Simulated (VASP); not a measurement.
# Gap, carriers and strain in Ca2Ge, part 7 of 9

Wanted: where the band edges of Ca2Ge lie, how heavy the carriers are and how strain moves the gap. The start is a computed cell from the Materials Project.

VASP 6.6.1, plane waves and PAW; the level of theory is named at each step.

So far, least gap on mesh and path (eV): step 3 (bands on a dense mesh, LDA) 0.545; step 5 (bands with spin-orbit coupling, LDA, spin-orbit coupling) 0.512; step 8 (bands on the mesh of the strain series, LDA) 0.545; step 10 (bands of the strained cell, strain hydrostatic -0.5 %, LDA) 0.526.

### 12. Bands of the strained cell, strain hydrostatic 0.5 %

Level of this step: LDA; plane waves and PAW (Ca_sv, Ge_d) (VASP).

Input file INCAR:

```
SYSTEM = Ca2Ge
PREC = Accurate
ENCUT = 410
EDIFF = 1E-06
NELM = 100
ISMEAR = 0
SIGMA = 0.02
LREAL = .FALSE.
ALGO = Normal
GGA = CA
NBANDS = 30
LORBIT = 11
LWAVE = .FALSE.
LCHARG = .FALSE.
KPAR = 4
ISIF = 2
```

Input file POSCAR:

```
Ca2Ge
1.0
    0.0000000000      3.6116735250      3.6116735250
    3.6116735250      0.0000000000      3.6116735250
    3.6116735250      3.6116735250      0.0000000000
Ca Ge
2 1
Direct
    0.7500000000      0.7500000000      0.7500000000
    0.2500000000      0.2500000000      0.2500000000
    0.0000000000      0.0000000000      0.0000000000
```

Input file KPOINTS:

```
Automatic mesh
0
Gamma
8 8 8
0 0 0
```

Input file KPOINTS_OPT:

```
Line mode
16
Line-mode
Reciprocal
  0.00000000   0.00000000   0.00000000 GAMMA
  0.50000000   0.00000000   0.50000000 X

  0.50000000   0.00000000   0.50000000 X
  0.50000000   0.25000000   0.75000000 W

  0.50000000   0.25000000   0.75000000 W
  0.37500000   0.37500000   0.75000000 K

  0.37500000   0.37500000   0.75000000 K
  0.00000000   0.00000000   0.00000000 GAMMA

  0.00000000   0.00000000   0.00000000 GAMMA
  0.50000000   0.50000000   0.50000000 L

  0.50000000   0.50000000   0.50000000 L
  0.62500000   0.25000000   0.62500000 U

  0.62500000   0.25000000   0.62500000 U
  0.50000000   0.25000000   0.75000000 W

  0.50000000   0.25000000   0.75000000 W
  0.50000000   0.50000000   0.50000000 L

  0.50000000   0.50000000   0.50000000 L
  0.37500000   0.37500000   0.75000000 K

  0.62500000   0.25000000   0.62500000 U
  0.50000000   0.00000000   0.50000000 X
```

The projector-augmented-wave data sets are Ca_sv and Ge_d (LDA family, release 64).

Run with:

```console
mpirun -np 4 vasp_std
```

Output:

```text
[... set-up lines as in an earlier step ...]
 entering main loop
       N       E                     dE             d eps       ncg     rms          rms(c)
DAV:   1     0.315647490678E+03    0.31565E+03   -0.14409E+04  2054   0.153E+03
DAV:   2     0.288521487978E+02   -0.28680E+03   -0.27600E+03  1772   0.537E+02
DAV:   3    -0.757920942523E+01   -0.36431E+02   -0.36077E+02  2190   0.117E+02
DAV:   4    -0.121548954074E+02   -0.45757E+01   -0.45390E+01  3364   0.346E+01
[...]
DAV:  11    -0.115049401493E+02    0.51324E-04   -0.86055E-05  2098   0.536E-02    0.135E-02
DAV:  12    -0.115049331979E+02    0.69514E-05   -0.24161E-05  2152   0.339E-02    0.271E-03
DAV:  13    -0.115049334159E+02   -0.21796E-06   -0.22133E-06  1938   0.802E-03
   1 F= -.11504933E+02 E0= -.11504933E+02  d E =-.613779E-21
 Start KPOINTS_OPT (optional k-point list driver)
k-point batch [1-29\160]
       N       E                     dE             ncg
DAV:   1    -0.815768109733E+04   -0.26269E+05     2068
DAV:   2    -0.162062785658E+05   -0.80486E+04     1776
DAV:   3    -0.172811863104E+05   -0.10749E+04     2610
DAV:   4    -0.173578346946E+05   -0.76648E+02     2868
DAV:   5    -0.173597380806E+05   -0.19034E+01     2396
DAV:   6    -0.173597635819E+05   -0.25501E-01     2512
DAV:   7    -0.173597645093E+05   -0.92736E-03     2406
DAV:   8    -0.173597645307E+05   -0.21465E-04     2462
DAV:   9    -0.173597645311E+05   -0.36836E-06     1434
[...]
k-point batch [146-160\160]
       N       E                     dE             ncg
DAV:   1     0.738956616077E+04   -0.16702E+05     1038
DAV:   2     0.309115152591E+04   -0.42984E+04      934
DAV:   3     0.252457662422E+04   -0.56657E+03     1378
DAV:   4     0.248272903491E+04   -0.41848E+02     1498
DAV:   5     0.248166076923E+04   -0.10683E+01     1204
DAV:   6     0.248164998921E+04   -0.10780E-01     1198
DAV:   7     0.248164951624E+04   -0.47297E-03     1226
DAV:   8     0.248164950363E+04   -0.12612E-04     1314
DAV:   9     0.248164950345E+04   -0.17408E-06      708
```

The job ended after 1.9 min (4 MPI ranks of AMD EPYC 7R43, shared host; peak memory 0.83 GiB; 7.7 min of CPU time).

From OUTCAR (step 12):

```text
  Total       -1.7978470     -1.7978470     -1.7978470      0.0000000      0.0000000      0.0000000
  in kB      -30.5708747    -30.5708747    -30.5708747      0.0000000      0.0000000      0.0000000
  external PRESSURE =     -30.5708747 kB  Pullay stress =       0.0000000 kB

  FREE ENERGIE OF THE ION-ELECTRON SYSTEM (eV)
  ---------------------------------------------------
  free  energy   TOTEN  =       -11.5049334159 eV

  energy  without entropy=      -11.5049334159  energy(sigma->0) =      -11.50493342

[... 3 parts as in an earlier step ...]

[... 1 further part left out ...]
[key lines of the parts left out:]
E-fermi :   2.0523
```

Electronic bands along the path, in eV, zero at the valence-band top; v1 is the highest filled band, c1 the lowest empty one:

```csv
point,v4,v3,v2,v1,c1,c2,c3,c4
Γ,-7.27,-0.38,-0.38,-0.38,1.13,1.82,1.82,4.90
0.47 of the way,-6.97,-1.46,-0.20,-0.20,1.56,2.07,2.96,3.21
X,-6.57,-1.97,0.00,0.00,0.56,1.63,2.44,3.79
0.53 of the way,-6.57,-1.75,-0.53,-0.20,0.90,2.08,2.53,3.55
W,-6.56,-1.23,-1.23,-0.31,1.14,2.51,2.51,3.35
0.47 of the way,-6.57,-1.48,-0.98,-0.19,1.08,2.38,2.59,3.29
K,-6.58,-1.59,-0.92,0.00,0.98,2.30,2.63,3.25
0.53 of the way,-6.95,-1.44,-0.38,-0.18,1.92,2.05,3.12,3.57
Γ,-7.27,-0.38,-0.38,-0.38,1.13,1.82,1.82,4.90
0.47 of the way,-7.04,-1.32,-0.24,-0.24,1.98,1.98,2.57,3.76
L,-6.73,-1.93,-0.06,-0.06,2.39,2.39,2.47,2.90
0.47 of the way,-6.67,-1.75,-0.58,-0.04,1.66,2.54,2.76,3.20
U,-6.58,-1.59,-0.92,0.00,0.98,2.30,2.63,3.25
0.53 of the way,-6.57,-1.48,-0.98,-0.19,1.08,2.38,2.59,3.29
W,-6.56,-1.23,-1.23,-0.31,1.14,2.51,2.51,3.35
0.47 of the way,-6.64,-1.62,-0.80,-0.08,1.45,2.52,2.80,3.01
L,-6.73,-1.93,-0.06,-0.06,2.39,2.39,2.47,2.90
0.47 of the way,-6.67,-1.75,-0.58,-0.04,1.66,2.54,2.76,3.20
K,-6.58,-1.59,-0.92,0.00,0.98,2.30,2.63,3.25
jump to U,-6.58,-1.59,-0.92,0.00,0.98,2.30,2.63,3.25
0.53 of the way,-6.57,-1.88,-0.32,0.00,0.70,1.85,2.48,3.65
X,-6.57,-1.97,0.00,0.00,0.56,1.63,2.44,3.79
```

Of the projections kept (Ca, Ge), the largest for each band there; the rest of the weight can lie on other orbitals:

```
point       v4       v3       v2       v1       c1       c2       c3       c4
    Γ  Ge 0.94  Ge 0.55  Ge 0.55  Ge 0.55  Ge 0.73  Ca 0.97  Ca 0.97  Ca 0.95
    X  Ge 0.95  Ge 0.57  Ge 0.77  Ge 0.77  Ca 0.94  Ca 0.95  Ca 1.00  Ca 0.99
    W  Ge 0.95  Ge 0.61  Ge 0.61  Ge 0.75  Ca 0.75  Ca 0.94  Ca 0.94  Ca 0.97
    K  Ge 0.95  Ge 0.59  Ge 0.66  Ge 0.72  Ca 0.88  Ca 0.86  Ca 0.99  Ca 0.98
    Γ  Ge 0.94  Ge 0.55  Ge 0.55  Ge 0.55  Ge 0.73  Ca 0.97  Ca 0.97  Ca 0.95
    L  Ge 0.95  Ge 0.62  Ge 0.63  Ge 0.63  Ca 0.96  Ca 0.96  Ca 0.73  Ca 0.85
```

For the least gap on mesh and path, step 8 gave 0.545 eV; this run, with strain hydrostatic 0.5 %, gives 0.563 eV.

### 13. Strained cell, atoms relaxed, strain along x -0.5 %

Edit INCAR of step 12 so:

```diff
@@ -10,3 +10,3 @@
 GGA = CA
-NBANDS = 30
+NBANDS = 23
 LORBIT = 11
@@ -15,2 +15,5 @@
 KPAR = 4
+IBRION = 2
+NSW = 30
 ISIF = 2
+EDIFFG = -0.003
```

Input file POSCAR:

```
Ca2Ge
1.0
    0.0000000000      3.5937050000      3.5937050000
    3.5757364750      0.0000000000      3.5937050000
    3.5757364750      3.5937050000      0.0000000000
Ca Ge
2 1
Direct
    0.7500000000      0.7500000000      0.7500000000
    0.2500000000      0.2500000000      0.2500000000
    0.0000000000      0.0000000000      0.0000000000
```

KPOINTS is that of step 12.

Run with:

```console
mpirun -np 4 vasp_std
```

Output:

```text
[... set-up lines as in an earlier step ...]
 entering main loop
       N       E                     dE             d eps       ncg     rms          rms(c)
DAV:   1     0.295332178225E+03    0.29533E+03   -0.15419E+04  3003   0.205E+03
DAV:   2     0.219912550561E+02   -0.27334E+03   -0.26722E+03  2784   0.589E+02
DAV:   3    -0.787464740318E+01   -0.29866E+02   -0.29615E+02  3453   0.139E+02
DAV:   4    -0.121772331841E+02   -0.43026E+01   -0.42906E+01  5338   0.379E+01
[...]
DAV:  11    -0.115352756075E+02    0.27477E-04   -0.17019E-04  3745   0.691E-02    0.956E-03
DAV:  12    -0.115352720405E+02    0.35670E-05   -0.32286E-05  3215   0.249E-02    0.287E-03
DAV:  13    -0.115352720730E+02   -0.32473E-07   -0.36189E-06  3335   0.194E-02
   1 F= -.11535272E+02 E0= -.11535272E+02  d E =-.115353E+02
[...]
reached required accuracy - stopping structural energy minimisation
```

Run time: 57 s. Hardware: 4 MPI ranks; peak memory 0.78 GiB.

From OUTCAR (step 13):

```text
  Total       -1.2952050     -1.4883523     -1.4883523     -0.0000000      0.0000000      0.0000000
  in kB      -22.4682248    -25.8187955    -25.8187955     -0.0000000      0.0000000      0.0000000
  external PRESSURE =     -24.7019386 kB  Pullay stress =       0.0000000 kB

 POSITION                                       TOTAL-FORCE (eV/Angst)
 -----------------------------------------------------------------------------------
      5.36360      5.39056      5.39056         0.000000      0.000000      0.000000
      1.78787      1.79685      1.79685        -0.000000     -0.000000     -0.000000
      0.00000      0.00000      0.00000        -0.000000     -0.000000      0.000000
 -----------------------------------------------------------------------------------
    total drift:                                0.000000      0.000000      0.000000

  FREE ENERGIE OF THE ION-ELECTRON SYSTEM (eV)
  ---------------------------------------------------
  free  energy   TOTEN  =       -11.5352720730 eV

  energy  without entropy=      -11.5352720730  energy(sigma->0) =      -11.53527207

[... 1 part as in an earlier step ...]

[... 3 further parts left out ...]
[key lines of the parts left out:]
E-fermi :   2.1805
```

The run keeps the 16 symmetry operations of its start, so it cannot find a distortion of lower symmetry.

The forces vanish from the start, and no atom moves.

### 14. Bands of the strained cell, strain along x -0.5 %

Edit INCAR of step 13 so:

```diff
@@ -10,3 +10,3 @@
 GGA = CA
-NBANDS = 23
+NBANDS = 30
 LORBIT = 11
@@ -15,5 +15,2 @@
 KPAR = 4
-IBRION = 2
-NSW = 30
 ISIF = 2
-EDIFFG = -0.003
```

POSCAR is that of step 13.

KPOINTS is that of step 13.

Input file KPOINTS_OPT:

```
Line mode
16
Line-mode
Reciprocal
  0.00000000   0.00000000   0.00000000 GAMMA
  0.50000000   0.00000000   0.50000000 X

  0.50000000   0.00000000   0.50000000 X
  0.75251888   0.25251888   0.50000000 Y

  0.75251888   0.25251888   0.50000000 Y
  0.75251888   0.37625944   0.37625944 S

  0.75251888   0.37625944   0.37625944 S
  0.00000000   0.00000000   0.00000000 GAMMA

  0.00000000   0.00000000   0.00000000 GAMMA
  0.00000000  -0.50000000  -0.50000000 Z

  0.00000000  -0.50000000  -0.50000000 Z
  0.24748112  -0.37625944  -0.37625944 S1

  0.24748112  -0.37625944  -0.37625944 S1
  0.50000000   0.00000000   0.00000000 N

  0.50000000   0.00000000   0.00000000 N
  0.50000000  -0.25000000   0.25000000 P

  0.50000000  -0.25000000   0.25000000 P
  0.24748112  -0.50000000  -0.25251888 Y1

  0.24748112  -0.50000000  -0.25251888 Y1
  0.00000000  -0.50000000  -0.50000000 Z

  0.50000000   0.00000000   0.50000000 X
  0.50000000  -0.25000000   0.25000000 P
```

Run with:

```console
mpirun -np 4 vasp_std
```

Output:

```text
[... set-up lines as in an earlier step ...]
 entering main loop
       N       E                     dE             d eps       ncg     rms          rms(c)
DAV:   1     0.311139921348E+03    0.31114E+03   -0.14580E+04  4238   0.158E+03
DAV:   2     0.284870061654E+02   -0.28265E+03   -0.27222E+03  3656   0.535E+02
DAV:   3    -0.748776330658E+01   -0.35975E+02   -0.35613E+02  4328   0.118E+02
DAV:   4    -0.121878106902E+02   -0.47000E+01   -0.46656E+01  6874   0.347E+01
[...]
DAV:  11    -0.115352789201E+02    0.34559E-04   -0.62325E-05  4282   0.478E-02    0.135E-02
DAV:  12    -0.115352719247E+02    0.69953E-05   -0.20422E-05  4264   0.342E-02    0.274E-03
DAV:  13    -0.115352720899E+02   -0.16513E-06   -0.20905E-06  3862   0.759E-03
   1 F= -.11535272E+02 E0= -.11535272E+02  d E =-.279317E-11
 Start KPOINTS_OPT (optional k-point list driver)
k-point batch [1-59\176]
       N       E                     dE             ncg
DAV:   1    -0.159736099168E+05   -0.57790E+05     4154
DAV:   2    -0.326803905487E+05   -0.16707E+05     3632
DAV:   3    -0.349214413216E+05   -0.22411E+04     5268
DAV:   4    -0.350877868216E+05   -0.16635E+03     5848
DAV:   5    -0.350918416878E+05   -0.40549E+01     4746
DAV:   6    -0.350918882807E+05   -0.46593E-01     5106
DAV:   7    -0.350918900944E+05   -0.18137E-02     4850
DAV:   8    -0.350918901360E+05   -0.41525E-04     4990
DAV:   9    -0.350918901369E+05   -0.89034E-06     2878
[...]
k-point batch [119-176\176]
       N       E                     dE             ncg
DAV:   1    -0.151616907709E+05   -0.66397E+05     4142
DAV:   2    -0.314820033601E+05   -0.16320E+05     3550
DAV:   3    -0.336341224029E+05   -0.21521E+04     5116
DAV:   4    -0.338023862246E+05   -0.16826E+03     5782
DAV:   5    -0.338064152067E+05   -0.40290E+01     4584
DAV:   6    -0.338064652345E+05   -0.50028E-01     5036
DAV:   7    -0.338064673390E+05   -0.21045E-02     4782
DAV:   8    -0.338064673817E+05   -0.42758E-04     4864
DAV:   9    -0.338064673824E+05   -0.71713E-06     2694
```

Elapsed: 2.8 min, on 4 MPI ranks; peak memory 1.1 GiB.

OUTCAR, selected parts (step 14):

```text
  Total       -1.2933348     -1.4865105     -1.4865105     -0.0000000      0.0000000     -0.0000000
  in kB      -22.4357805    -25.7868457    -25.7868457     -0.0000000      0.0000000     -0.0000000
  external PRESSURE =     -24.6698240 kB  Pullay stress =       0.0000000 kB

 POSITION                                       TOTAL-FORCE (eV/Angst)
 -----------------------------------------------------------------------------------
      5.36360      5.39056      5.39056        -0.000000      0.000000      0.000000
      1.78787      1.79685      1.79685         0.000000     -0.000000     -0.000000
      0.00000      0.00000      0.00000        -0.000000      0.000000     -0.000000
 -----------------------------------------------------------------------------------
    total drift:                                0.000000      0.000000      0.000000

  FREE ENERGIE OF THE ION-ELECTRON SYSTEM (eV)
  ---------------------------------------------------
  free  energy   TOTEN  =       -11.5352720899 eV

  energy  without entropy=      -11.5352720899  energy(sigma->0) =      -11.53527209

[... 1 part as in an earlier step ...]

[... 2 further parts left out ...]
[key lines of the parts left out:]
E-fermi :   2.1219
```

The run ends at a pressure of -2.47 GPa.

### 15. Strained cell, atoms relaxed, strain along x 0.5 %

Edit INCAR of step 14 so:

```diff
@@ -10,3 +10,3 @@
 GGA = CA
-NBANDS = 30
+NBANDS = 23
 LORBIT = 11
@@ -15,2 +15,5 @@
 KPAR = 4
+IBRION = 2
+NSW = 30
 ISIF = 2
+EDIFFG = -0.003
```

Input file POSCAR:

```
Ca2Ge
1.0
    0.0000000000      3.5937050000      3.5937050000
    3.6116735250      0.0000000000      3.5937050000
    3.6116735250      3.5937050000      0.0000000000
Ca Ge
2 1
Direct
    0.7500000000      0.7500000000      0.7500000000
    0.2500000000      0.2500000000      0.2500000000
    0.0000000000      0.0000000000      0.0000000000
```

KPOINTS is that of step 14.

Run with:

```console
mpirun -np 4 vasp_std
```

Output:

```text
[... set-up lines as in an earlier step ...]
 entering main loop
       N       E                     dE             d eps       ncg     rms          rms(c)
DAV:   1     0.292897776850E+03    0.29290E+03   -0.15562E+04  3003   0.199E+03
DAV:   2     0.215630095940E+02   -0.27133E+03   -0.26567E+03  2833   0.584E+02
DAV:   3    -0.795092997369E+01   -0.29514E+02   -0.29332E+02  3459   0.138E+02
DAV:   4    -0.121611804798E+02   -0.42103E+01   -0.41995E+01  5362   0.378E+01
[...]
DAV:  11    -0.115208637965E+02    0.24160E-04   -0.17584E-04  3775   0.685E-02    0.966E-03
DAV:  12    -0.115208617745E+02    0.20220E-05   -0.23917E-05  3315   0.224E-02    0.274E-03
DAV:  13    -0.115208617039E+02    0.70603E-07   -0.25278E-06  3108   0.156E-02
   1 F= -.11520862E+02 E0= -.11520862E+02  d E =-.115209E+02
[...]
reached required accuracy - stopping structural energy minimisation
```

Run time: 67 s. Hardware: 4 MPI ranks; peak memory 0.8 GiB; 4.4 min of CPU time.

OUTCAR, selected parts (step 15):

```text
  Total       -1.7480488     -1.5548264     -1.5548264     -0.0000000      0.0000000      0.0000000
  in kB      -30.0220811    -26.7035606    -26.7035606     -0.0000000      0.0000000      0.0000000
  external PRESSURE =     -27.8097341 kB  Pullay stress =       0.0000000 kB

 POSITION                                       TOTAL-FORCE (eV/Angst)
 -----------------------------------------------------------------------------------
      5.41751      5.39056      5.39056        -0.000000     -0.000000     -0.000000
      1.80584      1.79685      1.79685         0.000000      0.000000      0.000000
      0.00000      0.00000      0.00000        -0.000000     -0.000000      0.000000
 -----------------------------------------------------------------------------------
    total drift:                                0.000000      0.000000      0.000000

  FREE ENERGIE OF THE ION-ELECTRON SYSTEM (eV)
  ---------------------------------------------------
  free  energy   TOTEN  =       -11.5208617039 eV

  energy  without entropy=      -11.5208617039  energy(sigma->0) =      -11.52086170

[... 2 parts as in an earlier step ...]

[... 2 further parts left out ...]
[key lines of the parts left out:]
E-fermi :   2.0991
```

The forces vanish from the start, and no atom moves.

[end of part 7 of 9]

[Lines on the potential files, build, host, timing and source positions are cut from VASP's logs without a mark.]

[Logs are printed without paths, hosts, clocks, repeated set-up lines and the standing remarks that a program may print on its own settings, such as how far it seeks lower states.]

[Hosts, paths, dates, database ids (printed as entryN), source tags and the programs' standing remarks are cut or masked in the printed files.]

[In band tables of VASP the shares of atoms and orbitals are scaled to a sum of 1 inside the atoms' spheres.]
